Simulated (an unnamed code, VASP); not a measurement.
# NaYS2 in two plane-wave programs

Aim: how closely do two programs agree when they are given the same cell, functional and k mesh?

Method: plane waves, with VASP 6.6.1 beside it; relaxation of cell and atoms at PBE, in the unnamed code.

**1. Set-up**

It takes space group R-3m (No. 166, trigonal). The conventional cell has a = 4.000 Å, b = 4.000 Å, c = 20.064 Å, α = 90.00°, β = 90.00°, γ = 120.00°. Y has 6 S at 2.77 Å nearest. S has 3 Y at 2.77 Å and 3 Na at 2.94 Å nearest. Nearest to Na lie 6 S at 2.94 Å. Farther neighbours and most contacts between anions are not listed.

**2. VASP: relaxation of cell and atoms, PBE**

The relaxed volume is the usual yardstick between codes: its relative difference is about their pressure difference at one cell divided by the bulk modulus.

Lines of VASP's logs that name or quote its potential files are left out.

INCAR reads:

```
SYSTEM = NaYS2
PREC = Accurate
ENCUT = 450
EDIFF = 1E-06
NELM = 100
ISMEAR = 0
SIGMA = 0.03
LREAL = .FALSE.
ALGO = Normal
GGA = PE
NBANDS = 21
LASPH = .TRUE.
LORBIT = 11
LWAVE = .FALSE.
LCHARG = .FALSE.
KPAR = 8
IBRION = 2
NSW = 50
ISIF = 3
EDIFFG = -0.006
```

POSCAR reads:

```
NaYS2
1.0
    1.9998072157      1.1545892343      6.6879052545
   -1.9998072157      1.1545892343      6.6879052545
    0.0000000000     -2.3091784687      6.6879052545
Y S Na
1 2 1
Direct
    0.5000000000      0.5000000000      0.5000000000
    0.7574000000      0.7574000000      0.7574000000
    0.2426000000      0.2426000000      0.2426000000
    0.0000000000      0.0000000000      0.0000000000
```

KPOINTS reads:

```
Automatic mesh
0
Gamma
6 6 6
0 0 0
```

The projector-augmented-wave data sets are Y_sv, S and Na_pv (PBE family, release 64).

Command:

```sh
$ mpirun -np 8 vasp_std
```

Numbers of over 12 decimals in the logs are rounded to 6 here.

The program printed:

```text
[banner, memory and clock lines left out]
running    8 mpi-ranks, on    1 nodes
 distrk:  each k-point on    1 cores,    8 groups
 distr:  one band on    1 cores,    1 groups

 POSCAR found type information on POSCAR Y S Na
 POSCAR found :  3 types and       4 ions
|                                                                             |
|           W    W    AA    RRRRR   N    N  II  N    N   GGGG   !!!           |
|           W    W   A  A   R    R  NN   N  II  NN   N  G    G  !!!           |
|           W    W  A    A  R    R  N N  N  II  N N  N  G       !!!           |
|           W WW W  AAAAAA  RRRRR   N  N N  II  N  N N  G  GGG   !            |
|           WW  WW  A    A  R   R   N   NN  II  N   NN  G    G                |
|           W    W  A    A  R    R  N    N  II  N    N   GGGG   !!!           |
|                                                                             |
|     For optimal performance we recommend to set                             |
|       NCORE = 2 up to number-of-cores-per-socket                            |
|     NCORE specifies how many cores store one orbital (NPAR=cpu/NCORE).      |
|     This setting can greatly improve the performance of VASP for DFT.       |
|     The default, NCORE=1 might be grossly inefficient on modern             |
|     multi-core architectures or massively parallel machines. Do your        |
|     Unfortunately you need to use the default for GW and RPA                |
|     calculations (for HF NCORE is supported but not extensively tested      |
|     yet).                                                                   |
|                                                                             |

 LDA part: xc-table for (Slater+PW92), standard interpolation
 POSCAR, INCAR and KPOINTS ok, starting setup
 FFT: planning ... GRIDC
 FFT: planning ... GRID_SOFT
 FFT: planning ... GRID
 WAVECAR not read
 entering main loop
       N       E                     dE             d eps       ncg     rms          rms(c)
DAV:   1     0.199695021331E+03    0.19970E+03   -0.13491E+04  1400   0.126E+03
DAV:   2    -0.620117229220E+01   -0.20590E+03   -0.19500E+03  1517   0.320E+02
DAV:   3    -0.243918205330E+02   -0.18191E+02   -0.17995E+02  2168   0.862E+01
DAV:   4    -0.252448447202E+02   -0.85302E+00   -0.85050E+00  2068   0.153E+01
DAV:   5    -0.252670005602E+02   -0.22156E-01   -0.22152E-01  1903   0.204E+00    0.267E+01
DAV:   6    -0.235396745963E+02    0.17273E+01   -0.39391E+00  1526   0.883E+00    0.208E+01
DAV:   7    -0.235252155447E+02    0.14459E-01   -0.21285E+00  1918   0.666E+00    0.867E+00
DAV:   8    -0.234776002032E+02    0.47615E-01   -0.66939E-01  1500   0.399E+00    0.233E+00
DAV:   9    -0.234654266389E+02    0.12174E-01   -0.81390E-02  1607   0.135E+00    0.521E-01
DAV:  10    -0.234655222467E+02   -0.95608E-04   -0.43343E-03  1729   0.373E-01    0.367E-01
DAV:  11    -0.234655027414E+02    0.19505E-04   -0.13417E-03  2067   0.202E-01    0.120E-01
DAV:  12    -0.234655112113E+02   -0.84699E-05   -0.87749E-05  1744   0.537E-02    0.412E-02
DAV:  13    -0.234655242525E+02   -0.13041E-04   -0.31406E-05  1848   0.349E-02    0.888E-03
DAV:  14    -0.234655242502E+02    0.22410E-08   -0.17785E-06  1511   0.716E-03
   1 F= -.23465524E+02 E0= -.23465524E+02  d E =-.234655E+02
[...]
2 F= -.23468515E+02 E0= -.23468515E+02  d E =-.299106E-02
[...]
3 F= -.23469009E+02 E0= -.23469009E+02  d E =-.348426E-02
[...]
4 F= -.23469051E+02 E0= -.23469051E+02  d E =-.429244E-04
[...]
5 F= -.23469115E+02 E0= -.23469115E+02  d E =-.106127E-03
 curvature:  -2.39 expect dE=-0.179E-04 dE for cont linesearch -0.802E-05
 ZBRENT: extrapolating
 opt :   5.0710  next Energy=   -23.469123 (dE=-0.115E-03)
 bond charge predicted
       N       E                     dE             d eps       ncg     rms          rms(c)
DAV:   1    -0.234691648454E+02   -0.49661E-04   -0.56347E-03  1379   0.482E-01    0.602E-02
DAV:   2    -0.234691323298E+02    0.32516E-04   -0.33779E-04  1654   0.125E-01    0.430E-02
DAV:   3    -0.234691149973E+02    0.17332E-04   -0.24846E-05  1747   0.352E-02    0.195E-02
DAV:   4    -0.234691108183E+02    0.41790E-05   -0.17813E-05  2165   0.198E-02    0.129E-02
DAV:   5    -0.234691103568E+02    0.46154E-06   -0.10381E-06  1234   0.570E-03
   6 F= -.23469110E+02 E0= -.23469110E+02  d E =-.101849E-03
 curvature:  -2.50 expect dE=-0.768E-05 dE for cont linesearch -0.253E-05
 trial: gam= 0.00000 g(F)=  0.247E-05 g(S)=  0.603E-06 ort =-0.716E-05 (trialstep = 0.177E+01)
 search vector abs. value=  0.308E-05
 reached required accuracy - stopping structural energy minimisation
```

Parts of OUTCAR (step 2):

```text
ion  position               nearest neighbor table
   1  0.500  0.500  0.500-   3 2.77   3 2.77   2 2.77   2 2.77   3 2.77   2 2.77
   2  0.757  0.757  0.757-   1 2.77   1 2.77   1 2.77
   3  0.243  0.243  0.243-   1 2.77   1 2.77   1 2.77
   4  0.000  0.000  0.000-

  LATTYP: Found a trigonal (rhomboedric) cell.
 ALAT       =     7.0753361682
 COS(alpha) =     0.8402237958

 Subroutine GETGRP returns: Found 12 space group operations
 (whereof 12 operations were pure point group operations)

The static configuration has the point symmetry D_3d.

 Found     32 irreducible k-points:

   k-points           NKPTS =     32   k-points in BZ     NKDIM =     32   number of bands    NBANDS=     21

   dimension x,y,z NGX =    50 NGY =   50 NGZ =   50
   dimension x,y,z NGXF=   100 NGYF=  100 NGZF=  100

   ENCUT  =  450.0 eV  33.07 Ry    5.75 a.u.  12.24 12.24 12.24*2*pi/ulx,y,z

   NELECT =      30.0000    total number of electrons

 k-points in reciprocal lattice and weights: Automatic mesh
   0.00000000  0.00000000  0.00000000       0.005
   0.16666667 -0.00000000  0.00000000       0.028
   0.33333333 -0.00000000  0.00000000       0.028
   0.50000000 -0.00000000 -0.00000000       0.014
   0.16666667  0.16666667  0.00000000       0.028
   0.33333333  0.16666667 -0.00000000       0.056
   0.50000000  0.16666667 -0.00000000       0.056
  -0.33333333  0.16666667  0.00000000       0.056
  -0.16666667  0.16666667  0.00000000       0.028
[...]
-0.33333333  0.50000000  0.33333333       0.028
   0.50000000  0.50000000  0.50000000       0.005

 average (electrostatic) potential at core
       1 -37.4229       2 -87.5000       3 -87.5000       4 -46.0519

 E-fermi :   2.3090

 k-point     1 :       0.0000    0.0000    0.0000
  band No.  band energies     occupation
    ...
     11       0.5484      2.00000
     12       0.5484      2.00000
     13       1.9613      2.00000
     14       2.1109      2.00000
     15       2.1109      2.00000
     16       5.6172      0.00000
     17       5.6172      0.00000
     18       6.0443      0.00000
     19       6.1652      0.00000
     20       7.5772      0.00000
    ...

 k-point     2 :       0.1667   -0.0000    0.0000
  band No.  band energies     occupation
    ...
     11       0.2298      2.00000
     12       0.6152      2.00000
     13       1.1096      2.00000
     14       1.8272      2.00000
     15       1.9804      2.00000
     16       5.4163      0.00000
     17       6.1203      0.00000
     18       6.2305      0.00000
     19       6.9532      0.00000
     20       7.5569      0.00000
    ...

 k-point     3 :       0.3333   -0.0000    0.0000
  band No.  band energies     occupation
    ...
     11      -0.0945      2.00000
     12       0.1828      2.00000
     13       0.6618      2.00000
     14       1.4216      2.00000
     15       1.4962      2.00000
     16       5.0300      0.00000
     17       6.9527      0.00000
     18       6.9738      0.00000
     19       7.4298      0.00000
     20       8.1347      0.00000
    ...

  Total       -0.0019755     -0.0019755      0.0064979      0.0000000     -0.0000000      0.0000000
  in kB       -0.0345073     -0.0345073      0.1135034      0.0000000     -0.0000000      0.0000000
  external PRESSURE =       0.0148296 kB  Pullay stress =       0.0000000 kB

  energy-cutoff  :      450.00
  volume of cell :       91.72
      direct lattice vectors                 reciprocal lattice vectors
     1.991312872  1.149685022  6.677356338     0.251090628  0.144967242  0.049919956
    -1.991312872  1.149685022  6.677356338    -0.251090628  0.144967242  0.049919956
     0.000000000 -2.299370045  6.677356338     0.000000000 -0.289934484  0.049919956

 POSITION                                       TOTAL-FORCE (eV/Angst)
 -----------------------------------------------------------------------------------
      0.00000     -0.00000     10.01603        -0.000000      0.000000      0.000000
      0.00000     -0.00000     15.18149         0.000000      0.000000     -0.005062
      0.00000     -0.00000      4.85058         0.000000     -0.000000      0.005062
      0.00000     -0.00000     20.03207        -0.000000      0.000000      0.000000
 -----------------------------------------------------------------------------------
    total drift:                                0.000000      0.000000     -0.000000

  FREE ENERGIE OF THE ION-ELECTRON SYSTEM (eV)
  ---------------------------------------------------
  free  energy   TOTEN  =       -23.4691103568 eV

  energy  without entropy=      -23.4691103568  energy(sigma->0) =      -23.46911036

 reached required accuracy - stopping structural energy minimisation

 total charge
# of ion       s       p       d       f       tot
--------------------------------------------------
    1        2.176   6.390   0.877   0.066   9.509
    2        1.319   2.465   0.000   0.000   3.784
    3        1.319   2.465   0.000   0.000   3.784
    4        0.045   5.979   0.000   0.000   6.024
--------------------------------------------------
tot          4.860  17.299   0.877   0.066  23.102

[... 3 further parts left out ...]
```

CONTCAR:

```
NaYS2
   1.00000000000000
     1.9913128715789168    1.1496850224350226    6.6773563383205392
    -1.9913128715789168    1.1496850224350226    6.6773563383205392
     0.0000000000000000   -2.2993700449694621    6.6773563383205117
  Y               S               Na
     1     2     1
Direct
     0.5000000000000000    0.5000000000000000    0.5000000000000000
     0.7578591193880604    0.7578591193880604    0.7578591193880604
     0.2421408806119396    0.2421408806119396    0.2421408806119396
     1.0000000000000000    1.0000000000000000    1.0000000000000000
```

The run keeps the 12 symmetry operations of its start, so it cannot find a distortion of lower symmetry.

**3. The unnamed code: relaxation of cell and atoms, PBE**

The unnamed code runs on its default PAW (the set named soft_2) files.

The same cell, functional, mesh and smearing now go to the unnamed code, which takes its cutoff from its data sets.

input.yaml reads:

```yaml
crystal:
  lattice:
    - [1.9998072157, 1.1545892343, 6.6879052545]
    - [-1.9998072157, 1.1545892343, 6.6879052545]
    - [0.0, -2.3091784687, 6.6879052545]
  atoms:
    - { symbol: "Y", position: [0.5, 0.5, 0.5] }
    - { symbol: S, position: [0.7574, 0.7574, 0.7574] }
    - { symbol: S, position: [0.2426, 0.2426, 0.2426] }
    - { symbol: Na, position: [0.0, 0.0, 0.0] }
hamiltonian:
  xc: pbe
  pseudopotentials: { kind: paw }
kpoints:
  mp_grid: { grid: [6, 6, 6] }
scf:
  occupations: { method: gaussian, width: 0.03 }
relax:
  f_tol: 0.01
  max_steps: 60
  cell: { stress_tol: 0.05 }
output:
  forces: true
  stress: true
```

Command:

```sh
$ dft run input.yaml --threads 4 --pin off --max-ram 9216MiB --backend cpu --events-out ev --progress --plain --runs-dir out
```

The program printed:

```text
basis.fft_grid_basis auto: the FFT boxes are laid along the combinations [[1, 0, -1], [0, 1, -1], [0, 0, 1]] of the cell's own vectors, 4.000, 4.000 and 7.075 Å long. The dense box has 27×27×48 points. Along the cell's own vectors, as sized, it would have 48×48×48, 3.16 times as many. Of the 12 symmetry operations that the crystal satisfies within crystal.symmetry.tolerance (time reversal apart; of a slab, those that [...]
Engine: dft, aarch64-unknown-linux-gnu
Pseudopotentials: kind: paw
Pseudopotential: Y, paw, valence charge 11, recommended cutoff 420 eV (normal), Y.paw
Pseudopotential: S, paw, valence charge 6, recommended cutoff 420 eV (normal), S.paw
Pseudopotential: Na, paw, valence charge 9, recommended cutoff 420 eV (normal), Na.paw
Functional definition: PBE
  parameter kappa = 0.804
  parameter beta = 0.066725
  exchange = pbe_x(kappa = kappa, mu = beta*pi^2/3)
  correlation = pbe_c(beta = beta)
Crystal: 4 atoms, lattice volume = 92.652 Å³
Basis set: ecut = 420 eV, 1811 PW (Γ), FFT grids on a1−a3, a2−a3, a3, exchange–correlation on 54×54×96 points (8 copies of the dense FFT grid, shifted against one another)
Bands: 20, of which v1, the nominal top of the filled ones, is band 16 counted from 1 (15 counted from 0)
Symmetry: 12 space group operations
Space group: R-3m (ITA 166), of the structure as read, at distance tolerance 4.5e-5 Å
k-points: 32 of 216
Non-local potential: Y, projectors of the file, l = 0: 3, l = 1: 2, l = 2: 2, l = 3: 1
Non-local potential: S, projectors of the file, l = 0: 2, l = 1: 2, l = 2: 2
Non-local potential: Na, projectors of the file, l = 0: 3, l = 1: 2, l = 2: 1
PAW form: soft (Blöchl's): semilocal exchange-correlation on the pseudo side does not see the compensation charge
PAW one-centre angular grid: Y, 590 points (default); XC on 64 Gauss nodes
PAW one-centre angular grid: S, 110 points (default); XC on 64 Gauss nodes
PAW one-centre angular grid: Na, 110 points (default); XC on 64 Gauss nodes
Initial density: superposition of atomic densities (neutral atoms: chi_scale 0, normalization atom), corrected by the library's trained network
Initial wavefunctions: pseudopotential atomic-orbital guess
Functional: x = pbe(κ = 0.804, μ = 0.219515), c = pbe(β = 0.066725)
SCF iter   1: F=—  HF=-7146.718604 eV  |F-HF|=—  |Δ(HF+E_count)|=         —  Δρ=5.75e-4  dr2=4.32e-4  ethr=1.77e-3  ⟨swp⟩=7.2  Hψ=3050  notcnv=0
preconditioner: auto → Resta (q_TF=auto, 2.285 Å⁻¹)  ε∞=4.5  [insulator: Δε(μ)=2.308 eV  Ē_g=8.221 eV  σ=0.030 eV  W_gap=1.00  n_scr=22 (ndim 8)  ℏωp=15.4 eV  f_vac=0.002  D(μ)=0.00/eV (n_scr^D=0)  ε∞_Penn≈4.5]
SCF iter   2: F=—  HF=-7146.717256 eV  |F-HF|=—  |Δ(HF+E_count)|=   1.35e-3  Δρ=3.22e-4  dr2=1.66e-4  ethr=1.35e-6  ⟨swp⟩=2.6  Hψ=1500  notcnv=0
SCF iter   3: F=—  HF=-7146.717281 eV  |F-HF|=—  |Δ(HF+E_count)|=   2.49e-5  Δρ=1.62e-4  dr2=2.59e-5  ethr=5.18e-7  ⟨swp⟩=2.0  Hψ=786  notcnv=0
SCF iter   4: F=—  HF=-7146.717400 eV  |F-HF|=—  |Δ(HF+E_count)|=   1.19e-4  Δρ=4.07e-5  dr2=1.70e-6  ethr=8.09e-8  ⟨swp⟩=2.0  Hψ=840  notcnv=0
SCF iter   5: F=—  HF=-7146.717402 eV  |F-HF|=—  |Δ(HF+E_count)|=   1.60e-6  Δρ=9.59e-6  dr2=1.70e-7  ethr=5.32e-9  ⟨swp⟩=2.0  Hψ=860  notcnv=0
SCF iter   6: F=-7146.717402 eV  HF=-7146.717402 eV  |F-HF|=7.72e-10  |Δ(HF+E_count)|=   4.75e-8  Δρ=1.94e-6  dr2=7.05e-9  ethr=3.13e-10  ⟨swp⟩=4.0  Hψ=2084  notcnv=0
SCF 1 converged in 6 iterations: F = -7146.717402 eV  dr2 = 7.05e-9
  greatest PAW one-centre occupation: 0.999 electrons in one spin orbital (limit 2), on the Na atom at site 3 (counted from 0), in its partial waves of l = 0
relax step   1: F+E_penalty+E_count = -7146.71740163 eV  Δ(F+E_penalty+E_count) = +0.000e0 eV  max|allowed force component| = 1.224e-1 eV/Å  Δτ_max = 0.0000 Å  P = -0.705 GPa  Ω = 92.652 Å³  (6 SCF iters, dr2 threshold 1.00e-7 eV, accepted)
[...]
relax step   2: F+E_penalty+E_count = -7146.71276289 eV  Δ(F+E_penalty+E_count) = +4.639e-3 eV  max|allowed force component| = 2.404e-1 eV/Å  Δτ_max = 0.0313 Å  P = +0.995 GPa  Ω = 91.099 Å³  energy of the carried Pulay correction = +3.395e-5 eV  (5 SCF iters, dr2 threshold 4.00e-7 eV, rejected (line search))
[...]
relax step   3: F+E_penalty+E_count = -7146.72035767 eV  Δ(F+E_penalty+E_count) = -2.956e-3 eV  max|allowed force component| = 4.270e-3 eV/Å  Δτ_max = 0.0093 Å  P = -0.016 GPa  Ω = 91.905 Å³  energy of the carried Pulay correction = +1.627e-5 eV  (8 SCF iters, accepted)
[...]
relax step   4: F+E_penalty+E_count = -7146.72036745 eV  Δ(F+E_penalty+E_count) = -9.776e-6 eV  max|allowed force component| = 2.280e-3 eV/Å  Δτ_max = 0.0005 Å  P = -0.005 GPa  Ω = 91.895 Å³  energy of the carried Pulay correction = +1.649e-5 eV  (4 SCF iters, dr2 threshold 6.55e-9 eV, accepted)
[...]
relax step   5: F+E_penalty+E_count = -7146.72035027 eV  Δ(F+E_penalty+E_count) = +1.717e-5 eV  max|allowed force component| = 2.283e-3 eV/Å  Δτ_max = 0.0000 Å  P = -0.005 GPa  Ω = 91.895 Å³  stress off target by 9.40e-3 GPa  SCF on the basis re-selected at this cell (its energy is not comparable with the rows above)  (8 SCF iters)
basis re-selected at this cell: Δ(F+E_penalty+E_count) = +1.717e-5 eV, ΔP = +0.000 GPa vs the last step (what re-selecting the basis moved, of the pressure what is left beyond the Pulay correction that the steps carried, after the strain that the cell walked since its last selection, with what the two solves' SCF thresholds leave and, on support functions, any second-order correction that the steps lacked; it is no m [...]
SCF converged after 8 iterations
Free energy (F): -7146.720350 eV
Harris-Foulkes:  -7146.720350 eV  (|F-HF|=9.09e-12)
Internal energy: -7146.720350 eV  (E = F + TS)
E sigma→0 (E₀):  -7146.720350 eV
Fermi energy:    6.607170 eV
--- Per-component energies (eV) ---
  E_band       = -333.820516
  E_kinetic    = 641.230314
  E_local      = -2155.742889  (includes V_loc(G=0)·N_el)
  E_nonlocal   = 220.954036
  E_hartree    = 744.987349
  E_xc         = -409.228689
  E_vxc        = -427.502734  (∫ρ·V_xc dr)
  E_paw        = -4289.006093  (= ΣΔE_a)
  E_vpaw       = -102.733956  (= ΣTr[D̂ρ^β])
  E_aug_tail   = -0.000027  (compensation charges beyond the density's cutoff)
  E_ewald      = -1899.914350
  E_smearing   = -0.000000  (= −TS)
  E_closure    = -0.000000  (closes the sum)
  Σ components = -7146.720350   (vs F -7146.720350, Δ=0.00e0)
--- Forces (eV/Å), atoms counted from 1 ---
  atom   1  Y     -0.00000000    -0.00000000     0.00000000
  atom   2  S      0.00000000     0.00000000    -0.00228347
  atom   3  S      0.00000000    -0.00000000     0.00228347
  atom   4  Na     0.00000000     0.00000000     0.00000000
  max |Σ_I F_I| component: 8.67e-19 eV/Å
--- Stress (GPa, compression-positive) ---
       -0.009396       0.000000      -0.000000
        0.000000      -0.009396      -0.000000
       -0.000000      -0.000000       0.004464
  P = ⅓ Tr σ = -0.0048 GPa (-0.048 kbar)
--- Relaxed structure (4 steps of the walk, 3 accepted, 1 SCFs on fresh bases) ---
  F+E_penalty+E_count = -7146.72035027 eV   max|allowed force component| = 2.283e-3 eV/Å   (the final SCF, on the basis selected at the relaxed cell)
  cell:  # Å, volume = 91.8948 Å³
    - [1.992700, 1.150486, 6.680611]
    - [-1.992700, 1.150486, 6.680611]
    - [-1.1495106015758329e-18, -2.300972, 6.680611]
  atoms:
    - { symbol: Y, position: [0.500000, 0.500000, 0.500000] }
    - { symbol: S, position: [0.757887, 0.757887, 0.757887] }
    - { symbol: S, position: [0.242113, 0.242113, 0.242113] }
    - { symbol: Na, position: [0, 0, 0] }
```

Elapsed: 7.5 s, on 4 threads of Arm Neoverse N1, shared host; peak memory 0.41 GiB.

**4. Comparison**

Known differences besides the PAW data sets themselves: both relaxations stop at a tolerance, which leaves soft axes loose, and VASP keeps its plane-wave basis; the data sets hold 32 valence electrons in the unnamed code (default PAW (the set named soft_2) files) and 30 in VASP; the cutoff is 420 eV in the unnamed code and 450 eV in VASP; the unnamed code adds a Pulay correction to the stress that steers its cell, VASP none. Total energies have different zeros and are not compared.

Both answers:

```
                                         quantity  unnamed  VASP  difference
                                      volume (Å³)   91.89  91.72     +0.19 %
edge a after relaxation, in the typed setting (Å)   7.066  7.062     +0.05 %
```

The walks stopped with 0.00 GPa left in the unnamed code and 0.00 GPa in VASP; each walk ends within a tolerance, so the volume difference is uncertain by about these residues over the bulk modulus, most in soft cells.

**5. What came out**

```json
{"difference in volume (relaxation of cell and atoms, PBE)": "0.19 %"}
```

The difference in volume is 0.19 % (relaxation of cell and atoms, PBE), within the 1.2 % picked in this series as the mark of a large difference, as far as the stopping tolerances let one tell. 1 further run on this material is not shown. How closely two codes agree says nothing of how well the functional describes the real material.

[Lines on the potential files, build, host, timing and source positions are cut from VASP's logs without a mark.]

[Logs are printed without paths, hosts, clocks, repeated set-up lines and the standing remarks that a program may print on its own settings, such as how far it seeks lower states.]

[Hosts, paths, dates, database ids (printed as entryN), source tags and the programs' standing remarks are cut or masked in the printed files.]
